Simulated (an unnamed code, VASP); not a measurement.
# AlNi3: VASP beside the unnamed code, part 2 of 2

Wanted: the spread between two codes on one cell, functional and k mesh. The cell is taken from a series of runs on this material, whose earlier steps may have relaxed, scaled, displaced or heated it; both programs get it as it stands. Other levels of theory on this material are compared in a session of their own.

VASP 6.6.1 and the unnamed code.

So far. Step 3 (VASP: single point, LDA): The run ends at a pressure of -7.40 GPa.

### 4. Comparison

Known differences besides the potentials themselves: VASP starts from the moments at which the unnamed code ended; the data sets hold 57 valence electrons in the unnamed code (on its default PAW (the set named soft_2) files) and 33 in VASP; the cutoff is 420 eV in the unnamed code and 520 eV in VASP; VASP's log shows a relativistic correction to its local exchange, the unnamed code's none; site moments are counted in spheres of each program's own size. Total energies have different zeros and are not compared.

The two programs side by side:

```csv
quantity,unnamed code,VASP,difference
total moment (μB),0.49,0.00,+0.49
moment on Ni1 (μB),0.18,0.00,+0.18
moment on Ni2 (μB),0.18,0.00,+0.18
moment on Ni3 (μB),0.18,0.00,+0.18
```

The two runs ended with unlike total or site moments, perhaps in different magnetic states; the other differences may follow from that, so they don't measure the programs' precision.

### 5. The unnamed code: single point, r2SCAN

With cell and atoms fixed, the geometry can't cause a difference; cores, projectors, grids and the points listed under the comparison can.

The cell is taken from a series of runs on this material, whose earlier steps may have relaxed, scaled, displaced or heated it; both programs get it as it stands.

The input, input.yaml:

```yaml
crystal:
  lattice:
    - [3.5230547267, 0.0, 0.0]
    - [0.0, 3.5230547267, 0.0]
    - [0.0, 0.0, 3.5230547267]
  atoms:
    - { symbol: Ni, position: [0.5, 0.5, 0.0], spin: 1.0 }
    - { symbol: Ni, position: [0.5, 0.0, 0.5], spin: 1.0 }
    - { symbol: Ni, position: [0.0, 0.5, 0.5], spin: 1.0 }
    - { symbol: Al, position: [0.0, 0.0, 0.0] }
magnetization:
  spin_polarized: true
kpoints:
  mp_grid: { grid: [8, 8, 8] }
scf:
  occupations: { method: fermi_dirac, width: 0.05 }
hamiltonian:
  xc: r2scan
  pseudopotentials: { kind: paw }
output:
  optics:
    e_range: [0, 20]
    de: 0.05
    sigma: 0.15
    drude_damping: 0.03
    nscf_kmesh: { grid: [10, 10, 10] }
    bands: { spectra_wanted_up_to: 20 }
```

Launch:

```
> dft run input.yaml --threads 4 --pin off --max-ram 8192MiB --backend cpu --events-out ev --progress --plain --runs-dir out
```

Numbers of over 12 decimals in the logs are rounded to 6 here.

Log:

```text
[...]
Crystal: 4 atoms, lattice volume = 43.728 Å³
Basis set: ecut = 500 eV, 1141 PW (Γ), exchange–correlation on 108×108×108 points (64 copies of the dense FFT grid, shifted against one another)
Bands: 36, of which v1, the nominal top of the filled ones, is band 29 counted from 1 (28 counted from 0)
Symmetry: 48 space group operations
[...]
k-points: 35 of 512
[...]
k-point 0 ↑: bands = [... 25 lower, 15.9500, 15.9500, 15.9500, 17.1829, 17.1829, 17.1829, 23.1553, 23.1553, ... 3 higher]
  k-point 1 ↑: bands = [... 25 lower, 15.5901, 15.7666, 15.9502, 16.4173, 17.8013, 17.8013, 23.1324, 23.6998, ... 3 higher]
  k-point 2 ↑: bands = [... 25 lower, 15.4399, 15.4598, 15.5934, 15.9506, 18.9957, 18.9957, 23.0680, 24.0861, ... 3 higher]
  k-point 34 ↓: bands = [... 25 lower, 15.2930, 15.2930, 15.8054, 16.5663, 16.5663, 16.5663, 20.2674, 20.8994, ... 3 higher]
[key lines of the parts left out:]
SCF converged after 26 iterations
Magnetization: 0.8675 μB (28.9338 up, 28.0662 down)
Free energy (F): -18077.984603 eV
Fermi energy:    16.360154 eV
```

Elapsed: 2.9 min, on 4 threads of Intel Xeon at 2.50GHz (Skylake/Cascade Lake), shared host; peak memory 1.9 GiB.

### 6. VASP: single point, r2SCAN

The same cell, functional, mesh and smearing now go to VASP, with its own data sets.

The input, INCAR:

```
SYSTEM = AlNi3
PREC = Accurate
ENCUT = 580
EDIFF = 1E-06
NELM = 200
ISMEAR = -1
SIGMA = 0.05
LREAL = .FALSE.
ALGO = Normal
METAGGA = R2SCAN
LASPH = .TRUE.
NBANDS = 25
ISPIN = 2
MAGMOM = 0.35 0.35 0.35 -0.03
LMAXMIX = 4
LORBIT = 11
LWAVE = .FALSE.
LCHARG = .FALSE.
ISIF = 2
GGA_COMPAT = .FALSE.
LMIXTAU = .TRUE.
KPAR = 2
```

The input, POSCAR:

```
AlNi3
1.0
    3.5230547267      0.0000000000      0.0000000000
    0.0000000000      3.5230547267      0.0000000000
    0.0000000000      0.0000000000      3.5230547267
Ni Al
3 1
Direct
    0.5000000000      0.5000000000      0.0000000000
    0.5000000000      0.0000000000      0.5000000000
    0.0000000000      0.5000000000      0.5000000000
    0.0000000000      0.0000000000      0.0000000000
```

The input, KPOINTS:

```
Automatic mesh
0
Gamma
8 8 8
0 0 0
```

The projector-augmented-wave data sets are Ni and Al (PBE family, release 64).

Launch:

```
> mpirun -np 2 vasp_std
```

Log:

```text
[banner, memory and clock lines left out]
running    2 mpi-ranks, on    1 nodes
[...]
[... a notice as in an earlier step ...]

 LDA part: xc-table for (None), standard interpolation
 POSCAR, INCAR and KPOINTS ok, starting setup
[...]
entering main loop
       N       E                     dE             d eps       ncg     rms          rms(c)
DAV:   1     0.180853010518E+03    0.18085E+03   -0.15746E+04  3540   0.190E+03
DAV:   2    -0.405702273568E+02   -0.22142E+03   -0.20737E+03  3500   0.340E+02
DAV:   3    -0.522589101493E+02   -0.11689E+02   -0.11084E+02  3976   0.104E+02
DAV:   4    -0.524393144297E+02   -0.18040E+00   -0.18020E+00  4323   0.117E+01
[...]
DAV:  13    -0.443100406801E+02   -0.30077E-04   -0.86120E-05  3693   0.106E-01    0.469E-02
DAV:  14    -0.443100445552E+02   -0.38752E-05   -0.13125E-05  4692   0.434E-02    0.251E-02
DAV:  15    -0.443100440802E+02    0.47505E-06   -0.44989E-06  3621   0.260E-02
   1 F= -.44310044E+02 E0= -.44300695E+02  d E =-.186972E-01  mag=     0.8446
```

Parts of OUTCAR (step 6):

```text
  Total        0.1011747      0.1011747      0.1011747     -0.0000000     -0.0000000      0.0000000
  in kB        3.7070134      3.7070134      3.7070134     -0.0000000     -0.0000000      0.0000000
  external PRESSURE =       3.7070134 kB  Pullay stress =       0.0000000 kB

  FREE ENERGIE OF THE ION-ELECTRON SYSTEM (eV)
  ---------------------------------------------------
  free  energy   TOTEN  =       -44.3100440802 eV

  energy  without entropy=      -44.2913468913  energy(sigma->0) =      -44.30069549

 magnetization (x)
# of ion       s       p       d       tot
------------------------------------------
    1       -0.007  -0.027   0.352   0.318
    2       -0.007  -0.027   0.352   0.318
    3       -0.007  -0.027   0.352   0.318
    4       -0.002  -0.015   0.000  -0.018
--------------------------------------------------
tot         -0.024  -0.096   1.056   0.936

[... 2 parts as in an earlier step ...]

[... 2 further parts left out ...]
[key lines of the parts left out:]
E-fermi :   9.8269
```

SCAN-type functionals tend to overstate the moments of itinerant magnets. The PAW data sets were made with PBE, which is usual practice but a small mismatch for other functionals.

### 7. Differences

What differs besides the data sets and the points named for the pairs above, as far as they apply: VASP keeps PBE cores, the unnamed code makes them for the functional; the data sets hold 57 valence electrons in the unnamed code (on its default PAW (the set named soft_2) files) and 33 in VASP; the cutoff is 500 eV in the unnamed code and 580 eV in VASP. Total energies have different zeros and are not compared.

Compared:

```
          quantity  unnamed  VASP  difference
 total moment (μB)    0.87  0.84       +0.02
moment on Ni1 (μB)    0.35  0.32       +0.03
moment on Ni2 (μB)    0.35  0.32       +0.03
moment on Ni3 (μB)    0.35  0.32       +0.03
```

### 8. Results

| Property | Result |
| --- | --- |
| difference in total moment (single point, LDA) | 0.49 μB |
| difference in total moment (single point, r2SCAN) | 0.023 μB |

The difference in total moment is 0.49 μB (single point, LDA). The data sets hold unlike numbers of valence electrons (57 in the unnamed code and 33 in VASP), so part of the differences may come from the potentials. The single point, LDA pair compares unlike magnetic states, so its differences don't measure the programs. The runs of the single point, LDA pair ended with unlike moments, so it says little about numerical agreement. What causes the difference of the single point, LDA pair stays open here. 4 further pairs of this series are not shown here. How closely two codes agree says nothing of how well the functional describes the real material.

[Lines on the potential files, build, host, timing and source positions are cut from VASP's logs without a mark.]

[Logs are printed without paths, hosts, clocks, repeated set-up lines and the standing remarks that a program may print on its own settings, such as how far it seeks lower states.]

[Hosts, paths, dates, database ids (printed as entryN), source tags and the programs' standing remarks are cut or masked in the printed files.]

[VASP runs that did not converge can be left out without a line of their own.]
